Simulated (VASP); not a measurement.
LiCu2P2, 5 atoms in the cell. It takes space group I4/mmm (No. 139, tetragonal). Conventional cell: a = 3.851 Å, b = 3.851 Å, c = 9.465 Å, α = 90.00°, β = 90.00°, γ = 90.00°. Around Li (site symmetry 4/mmm) lie 8 P at 2.92 Å and 8 Cu at 3.05 Å. Around Cu (site symmetry -4m2) lie 4 P at 2.32 Å. Around P (site symmetry 4mm) lie 1 P at 2.13 Å and 4 Cu at 2.32 Å. The cell comes from a database or a generator and needn't be the stable form of this composition.

- Program: VASP 6.6.1
- Task: single point
- Functional: PBE
- Potentials or basis: VASP PAW PBE potentials, release 64 (Li_sv, Cu, P)
- Cutoff: 520 eV
- k mesh: 6 × 6 × 6
- Occupations: gaussian, width 0.1 eV
- Spin: no spin polarisation
- Dipole correction: no
- Further INCAR settings: ALGO = Normal; EDIFF = 1e-07; NBANDS = 26

Potentials or basis: VASP PAW PBE potentials, release 64 (Li_sv, Cu, P).

Launch:

```console
$ cat potpaw_PBE.64/Li_sv/POTCAR potpaw_PBE.64/Cu/POTCAR potpaw_PBE.64/P/POTCAR > POTCAR
$ mpirun -np 1 vasp_std > vasp.out
```

Hardware: 1 thread of Intel(R) Xeon(R) Platinum 8375C CPU @ 2.90GHz (Ice Lake) (shared host).

Task: Estimate the wall time of this run.

Result: It took 2.1 min on 1 thread of Intel(R) Xeon(R) Platinum 8375C CPU @ 2.90GHz (Ice Lake), with other jobs on the host, peak memory 0.27 GiB. Counts: scf iterations 17, k points 30.
